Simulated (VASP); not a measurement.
**HgSe (Tiemannite): how cutoff and mesh change the relaxed cell**

Aim: test the relaxed volume of HgSe (Tiemannite) against cutoff and mesh. The starting structure is a measured crystal structure from the Crystallography Open Database. The first relaxation on each setting starts from this cell expanded by 3 % in volume.

Main program and level: VASP 6.6.1; Kohn-Sham DFT with plane waves and PAW; PBEsol.

### 1. Set-up

Symmetry: F-43m, No. 216, cubic system. Conventional cell: a = 6.084 Å, b = 6.084 Å, c = 6.084 Å, α = 90.00°, β = 90.00°, γ = 90.00°. Hg has 4 Se at 2.63 Å nearest. Nearest to Se lie 4 Hg at 2.63 Å. Farther neighbours and most contacts between anions are not listed.

### 2. Reference relaxation

Input file INCAR:

```
SYSTEM = HgSe
PREC = Accurate
ENCUT = 450
EDIFF = 1E-06
NELM = 100
ISMEAR = 1
SIGMA = 0.15
LREAL = .FALSE.
ALGO = Normal
GGA = PS
NBANDS = 15
LORBIT = 11
LWAVE = .FALSE.
LCHARG = .FALSE.
KPAR = 4
IBRION = 2
NSW = 50
ISIF = 3
EDIFFG = -0.004
```

Input file POSCAR:

```
HgSe
1.0
    0.0000000000      3.0721207708      3.0721207708
    3.0721207708      0.0000000000      3.0721207708
    3.0721207708      3.0721207708      0.0000000000
Hg Se
1 1
Direct
    0.0000000000      0.0000000000      0.0000000000
    0.7500000000      0.7500000000      0.7500000000
```

Input file KPOINTS:

```
Automatic mesh
0
Gamma
12 12 12
0 0 0
```

PAW data sets: Hg and Se (PBE family, release 64).

Command:

```console
$ mpirun -np 4 vasp_std
```

The program printed:

```text
[banner, memory and clock lines left out]
running    4 mpi-ranks, on    1 nodes
 distrk:  each k-point on    1 cores,    4 groups
 distr:  one band on    1 cores,    1 groups

 POSCAR found type information on POSCAR HgSe
 POSCAR found :  2 types and       2 ions
|                                                                             |
|               ----> ADVICE to this user running VASP <----                  |
|                                                                             |
|     You enforced a specific xc type in the INCAR file but a different       |
|     [... a line on the potential file left out ...]
|     I HOPE YOU KNOW WHAT YOU ARE DOING!                                     |
|                                                                             |

 LDA part: xc-table for (Slater+PW92), standard interpolation
 POSCAR, INCAR and KPOINTS ok, starting setup
 FFT: planning ... GRIDC
 FFT: planning ... GRID_SOFT
 FFT: planning ... GRID
 WAVECAR not read
 entering main loop
       N       E                     dE             d eps       ncg     rms          rms(c)
DAV:   1     0.102831044773E+03    0.10283E+03   -0.78550E+03  2168   0.947E+02
DAV:   2    -0.120792230841E+01   -0.10404E+03   -0.97813E+02  2503   0.239E+02
DAV:   3    -0.510539699340E+01   -0.38975E+01   -0.38859E+01  2580   0.475E+01
DAV:   4    -0.512145931878E+01   -0.16062E-01   -0.16061E-01  2650   0.314E+00
DAV:   5    -0.512154536023E+01   -0.86041E-04   -0.86041E-04  2769   0.206E-01    0.732E+00
DAV:   6    -0.482471117825E+01    0.29683E+00   -0.53098E-01  2941   0.108E+01    0.581E+00
DAV:   7    -0.481234602261E+01    0.12365E-01   -0.11641E-01  2370   0.257E+00    0.266E+00
DAV:   8    -0.480997147236E+01    0.23746E-02   -0.14528E-02  2510   0.154E+00    0.185E-01
DAV:   9    -0.480970143830E+01    0.27003E-03   -0.16356E-03  2734   0.603E-01    0.593E-02
DAV:  10    -0.480969213971E+01    0.92986E-05   -0.14143E-04  2545   0.144E-01    0.297E-02
DAV:  11    -0.480970074078E+01   -0.86011E-05   -0.52185E-05  2489   0.872E-02    0.294E-02
DAV:  12    -0.480969776399E+01    0.29768E-05   -0.11468E-05  2559   0.483E-02    0.728E-03
DAV:  13    -0.480969781540E+01   -0.51406E-07   -0.60358E-07  1326   0.555E-03
   1 F= -.48096978E+01 E0= -.48097967E+01  d E =-.480970E+01
 curvature:   0.00 expect dE= 0.000E+00 dE for cont linesearch  0.000E+00
 trial: gam= 0.00000 g(F)=  0.559E-46 g(S)=  0.666E-05 ort = 0.000E+00 (trialstep = 0.100E+01)
 search vector abs. value=  0.666E-05
 bond charge predicted
       N       E                     dE             d eps       ncg     rms          rms(c)
DAV:   1    -0.480977867901E+01   -0.80915E-04   -0.14771E-03  2293   0.444E-01    0.669E-02
DAV:   2    -0.480971209778E+01    0.66581E-04   -0.14210E-04  2314   0.171E-01    0.211E-02
DAV:   3    -0.480970446759E+01    0.76302E-05   -0.18511E-05  2587   0.423E-02    0.212E-02
DAV:   4    -0.480970317638E+01    0.12912E-05   -0.17050E-06  1762   0.110E-02    0.224E-03
DAV:   5    -0.480970299931E+01    0.17707E-06   -0.49109E-07  1164   0.101E-02
   2 F= -.48097030E+01 E0= -.48098022E+01  d E =-.518391E-05
 trial-energy change:   -0.000005  1 .order   -0.000002   -0.000007    0.000002
 step:   0.7986(harm=  0.7986)  dis= 0.00000  next Energy=    -4.809700 (dE=-0.266E-05)
 reached required accuracy - stopping structural energy minimisation
```

Elapsed: 14 s, on 4 MPI ranks of AMD EPYC 7R43, shared host; peak memory 0.72 GiB.

The logs omit lines about the potential files and the build; timing stands in the text.

From OUTCAR (step 2):

```text
ion  position               nearest neighbor table
   1  0.000  0.000  0.000-   2 2.66   2 2.66   2 2.66   2 2.66
   2  0.750  0.750  0.750-   1 2.66   1 2.66   1 2.66   1 2.66

  LATTYP: Found a face centered cubic cell.
 ALAT       =     6.1442415416

 Subroutine GETGRP returns: Found 24 space group operations
 (whereof 24 operations were pure point group operations)

The static configuration has the point symmetry T_d .

 Found     72 irreducible k-points:

   k-points           NKPTS =     72   k-points in BZ     NKDIM =     72   number of bands    NBANDS=     15

   dimension x,y,z NGX =    30 NGY =   30 NGZ =   30
   dimension x,y,z NGXF=    60 NGYF=   60 NGZF=   60

   ENCUT  =  450.0 eV  33.07 Ry    5.75 a.u.   7.51  7.51  7.51*2*pi/ulx,y,z

   NELECT =      18.0000    total number of electrons

 k-points in reciprocal lattice and weights: Automatic mesh
   0.00000000  0.00000000  0.00000000       0.001
   0.08333333  0.00000000  0.00000000       0.005
   0.16666667  0.00000000  0.00000000       0.005
   0.25000000  0.00000000  0.00000000       0.005
   0.33333333  0.00000000  0.00000000       0.005
   0.41666667  0.00000000  0.00000000       0.005
   0.50000000  0.00000000  0.00000000       0.002
   0.08333333  0.08333333  0.00000000       0.003
   0.16666667  0.08333333  0.00000000       0.014
[...]
-0.33333333  0.50000000  0.16666667       0.007
  -0.25000000  0.50000000  0.25000000       0.003

 average (electrostatic) potential at core
       1 -41.3826       2 -56.6818

 E-fermi :   1.3468

 k-point     1 :       0.0000    0.0000    0.0000
  band No.  band energies     occupation
    ...
      6      -4.9741      2.00000
      7       0.2447      2.00000
      8       1.3158      1.34180
      9       1.3158      1.34180
     10       1.3158      1.34180
     11       6.7717      0.00000
     12       6.7717      0.00000
     13       6.7717      0.00000
     14       9.5687      0.00000
     15      12.5328      0.00000

 k-point     2 :       0.0833    0.0000    0.0000
  band No.  band energies     occupation
    ...
      5      -4.9754      2.00000
      6      -4.9754      2.00000
      7      -0.1976      2.00000
      8       1.2456      1.90157
      9       1.2456      1.90157
     10       1.6387     -0.01897
     11       6.5473      0.00000
     12       6.8711      0.00000
     13       6.8711      0.00000
     14      10.1097      0.00000
    ...

 k-point     3 :       0.1667    0.0000    0.0000
  band No.  band energies     occupation
    ...
      5      -4.9765      2.00000
      6      -4.9765      2.00000
      7      -1.0108      2.00000
      8       1.0621      2.02191
      9       1.0621      2.02191
     10       2.0669     -0.00000
     11       6.3483      0.00000
     12       7.1121      0.00000
     13       7.1121      0.00000
     14      10.8591      0.00000
    ...

  Total       -0.0024197     -0.0024197     -0.0024197     -0.0000000      0.0000000     -0.0000000
  in kB       -0.0668078     -0.0668078     -0.0668078     -0.0000000      0.0000000     -0.0000000
  external PRESSURE =      -0.0668078 kB  Pullay stress =       0.0000000 kB

  energy-cutoff  :      450.00
  volume of cell :       58.03
      direct lattice vectors                 reciprocal lattice vectors
     0.000000000  3.072831930  3.072831930    -0.162716351  0.162716351  0.162716351
     3.072831930  0.000000000  3.072831930     0.162716351 -0.162716351  0.162716351
     3.072831930  3.072831930  0.000000000     0.162716351  0.162716351 -0.162716351

 POSITION                                       TOTAL-FORCE (eV/Angst)
 -----------------------------------------------------------------------------------
      3.07283      3.07283      6.14566        -0.000000     -0.000000      0.000000
      4.60925      4.60925      4.60925         0.000000      0.000000     -0.000000
 -----------------------------------------------------------------------------------
    total drift:                               -0.000000     -0.000000     -0.000000

  FREE ENERGIE OF THE ION-ELECTRON SYSTEM (eV)
  ---------------------------------------------------
  free  energy   TOTEN  =        -4.8097029993 eV

  energy  without entropy=       -4.8100006738  energy(sigma->0) =       -4.80980222

 reached required accuracy - stopping structural energy minimisation

 total charge
# of ion       s       p       d       tot
------------------------------------------
    1        0.710   0.393   9.380  10.484
    2        1.466   2.280   0.033   3.779
--------------------------------------------------
tot          2.176   2.673   9.413  14.262

[... 3 further parts left out ...]
```

CONTCAR:

```
HgSe
   1.00000000000000
     0.0000000000000000    3.0728319301127969    3.0728319301127969
     3.0728319301127969    0.0000000000000000    3.0728319301127969
     3.0728319301127969    3.0728319301127969    0.0000000000000000
  Hg              Se
     1     1
Direct
     1.0000000000000000    1.0000000000000000    0.0000000000000000
     0.7500000000000000    0.7500000000000000    0.7500000000000000
```

The PAW data sets were made with PBE, which is usual practice but a small mismatch for other functionals. The run keeps the 24 symmetry operations of its start, so it cannot find a distortion of lower symmetry.

The reference relaxation ends at 29.015 Å³ an atom. Pressures at 0.985 and 1.015 times this volume, from two more relaxations that aren't shown, give a bulk modulus of 51.4 GPa.

### 3. Relaxation with a cutoff of 230 eV

Against step 2 the input has ENCUT = 230.

INCAR, as its differences from that of step 2:

```diff
@@ -2,3 +2,3 @@
 PREC = Accurate
-ENCUT = 450
+ENCUT = 230
 EDIFF = 1E-06
```

POSCAR is that of step 2.

KPOINTS is that of step 2.

Command:

```console
$ mpirun -np 4 vasp_std
```

The program printed:

```text
[banner, memory and clock lines left out]
running    4 mpi-ranks, on    1 nodes
[...]
[... a notice as in an earlier step ...]

 LDA part: xc-table for (Slater+PW92), standard interpolation
 POSCAR, INCAR and KPOINTS ok, starting setup
[...]
entering main loop
       N       E                     dE             d eps       ncg     rms          rms(c)
DAV:   1     0.563990933615E+02    0.56399E+02   -0.55512E+03  2318   0.548E+02
DAV:   2    -0.362391912914E+01   -0.60023E+02   -0.57950E+02  2685   0.171E+02
DAV:   3    -0.510656070304E+01   -0.14826E+01   -0.14807E+01  2482   0.269E+01
DAV:   4    -0.511176134528E+01   -0.52006E-02   -0.52004E-02  2846   0.159E+00
[...]
DAV:  11    -0.479697284848E+01   -0.78322E-05   -0.43695E-05  2489   0.745E-02    0.258E-02
DAV:  12    -0.479697015771E+01    0.26908E-05   -0.93459E-06  2545   0.393E-02    0.654E-03
DAV:  13    -0.479697014948E+01    0.82312E-08   -0.53572E-07  1311   0.461E-03
   1 F= -.47969701E+01 E0= -.47970687E+01  d E =-.479697E+01
[... from here on, the cycles between the ionic steps are left out ...]
   2 F= -.47983605E+01 E0= -.47984434E+01  d E =-.139033E-02
   3 F= -.48019571E+01 E0= -.48020468E+01  d E =-.498698E-02
   4 F= -.48019555E+01 E0= -.48020450E+01  d E =-.498539E-02
[...]
reached required accuracy - stopping structural energy minimisation
```

It took 15 s on 4 MPI ranks; peak memory 0.48 GiB.

OUTCAR, selected parts (step 3):

```text
  Total        0.0045341      0.0045341      0.0045341      0.0000000      0.0000000      0.0000000
  in kB        0.1278388      0.1278388      0.1278388      0.0000000      0.0000000      0.0000000
  external PRESSURE =       0.1278388 kB  Pullay stress =       0.0000000 kB

 POSITION                                       TOTAL-FORCE (eV/Angst)
 -----------------------------------------------------------------------------------
      3.05142      3.05142      0.00000        -0.000000     -0.000000     -0.000000
      4.57713      4.57713      4.57713         0.000000      0.000000      0.000000
 -----------------------------------------------------------------------------------
    total drift:                               -0.000000     -0.000000     -0.000000

  FREE ENERGIE OF THE ION-ELECTRON SYSTEM (eV)
  ---------------------------------------------------
  free  energy   TOTEN  =        -4.8019555356 eV

  energy  without entropy=       -4.8022240336  energy(sigma->0) =       -4.80204503

[... 2 parts as in an earlier step ...]

[... 2 further parts left out ...]
[key lines of the parts left out:]
E-fermi :   1.5494
```

With a cutoff of 230 eV the cell ends at 28.412 Å³ an atom, -2.08 % from the reference; the bulk modulus is 55.4 GPa against 51.4 GPa.

### 4. Relaxation with a 7×7×7 mesh

Against step 2 the input has a 7×7×7 mesh.

INCAR, as its differences from that of step 3:

```diff
@@ -2,3 +2,3 @@
 PREC = Accurate
-ENCUT = 230
+ENCUT = 450
 EDIFF = 1E-06
```

POSCAR is that of step 3.

Input file KPOINTS:

```
Automatic mesh
0
Gamma
7 7 7
0 0 0
```

Command:

```console
$ mpirun -np 4 vasp_std
```

The program printed:

```text
[... set-up lines as in an earlier step ...]
 entering main loop
       N       E                     dE             d eps       ncg     rms          rms(c)
DAV:   1     0.978991233129E+02    0.97899E+02   -0.79394E+03   624   0.946E+02
DAV:   2    -0.158880504178E+01   -0.99488E+02   -0.93743E+02   698   0.234E+02
DAV:   3    -0.510501583360E+01   -0.35162E+01   -0.35081E+01   726   0.458E+01
DAV:   4    -0.511904825152E+01   -0.14032E-01   -0.14032E-01   719   0.292E+00
[...]
DAV:  11    -0.480632794701E+01   -0.86641E-05   -0.52692E-05   677   0.872E-02    0.287E-02
DAV:  12    -0.480632501092E+01    0.29361E-05   -0.11189E-05   663   0.475E-02    0.725E-03
DAV:  13    -0.480632506643E+01   -0.55516E-07   -0.60690E-07   420   0.557E-03
   1 F= -.48063251E+01 E0= -.48065761E+01  d E =-.480633E+01
[...]
N       E                     dE             d eps       ncg     rms          rms(c)
DAV:   1    -0.480656630485E+01   -0.24129E-03   -0.44368E-03   621   0.770E-01    0.115E-01
DAV:   2    -0.480636293126E+01    0.20337E-03   -0.43379E-04   628   0.300E-01    0.381E-02
DAV:   3    -0.480634024840E+01    0.22683E-04   -0.55319E-05   684   0.737E-02    0.379E-02
DAV:   4    -0.480633699882E+01    0.32496E-05   -0.52928E-06   614   0.192E-02    0.396E-03
DAV:   5    -0.480633662864E+01    0.37018E-06   -0.13992E-06   400   0.176E-02
   2 F= -.48063366E+01 E0= -.48065887E+01  d E =-.115622E-04
 trial-energy change:   -0.000012  1 .order   -0.000005   -0.000020    0.000009
 step:   0.8454(harm=  0.6787)  dis= 0.00000  next Energy=    -4.806337 (dE=-0.123E-04)
 reached required accuracy - stopping structural energy minimisation
```

Elapsed: 7.2 s, on 4 MPI ranks; peak memory 0.58 GiB; 26 s of CPU time.

Parts of OUTCAR (step 4):

```text
  Total       -0.0078811     -0.0078811     -0.0078811      0.0000000     -0.0000000      0.0000000
  in kB       -0.2174843     -0.2174843     -0.2174843      0.0000000     -0.0000000      0.0000000
  external PRESSURE =      -0.2174843 kB  Pullay stress =       0.0000000 kB

 POSITION                                       TOTAL-FORCE (eV/Angst)
 -----------------------------------------------------------------------------------
      6.14671      6.14671      6.14671        -0.000000     -0.000000     -0.000000
      4.61003      4.61003      4.61003         0.000000      0.000000      0.000000
 -----------------------------------------------------------------------------------
    total drift:                               -0.000000     -0.000000     -0.000000

  FREE ENERGIE OF THE ION-ELECTRON SYSTEM (eV)
  ---------------------------------------------------
  free  energy   TOTEN  =        -4.8063366286 eV

  energy  without entropy=       -4.8070929339  energy(sigma->0) =       -4.80658873

[... 1 part as in an earlier step ...]

[... 3 further parts left out ...]
[key lines of the parts left out:]
E-fermi :   1.3019
```

With a 7×7×7 mesh the cell ends at 29.029 Å³ an atom, +0.05 % from the reference; the bulk modulus is 51.4 GPa against 51.4 GPa.

[end of part 1 of 2]

[Lines on the potential files, build, host, timing and source positions are cut from VASP's logs without a mark.]

[Logs are printed without paths, hosts, clocks, repeated set-up lines and the standing remarks that a program may print on its own settings, such as how far it seeks lower states.]

[Hosts, paths, dates, database ids (printed as entryN), source tags and the programs' standing remarks are cut or masked in the printed files.]
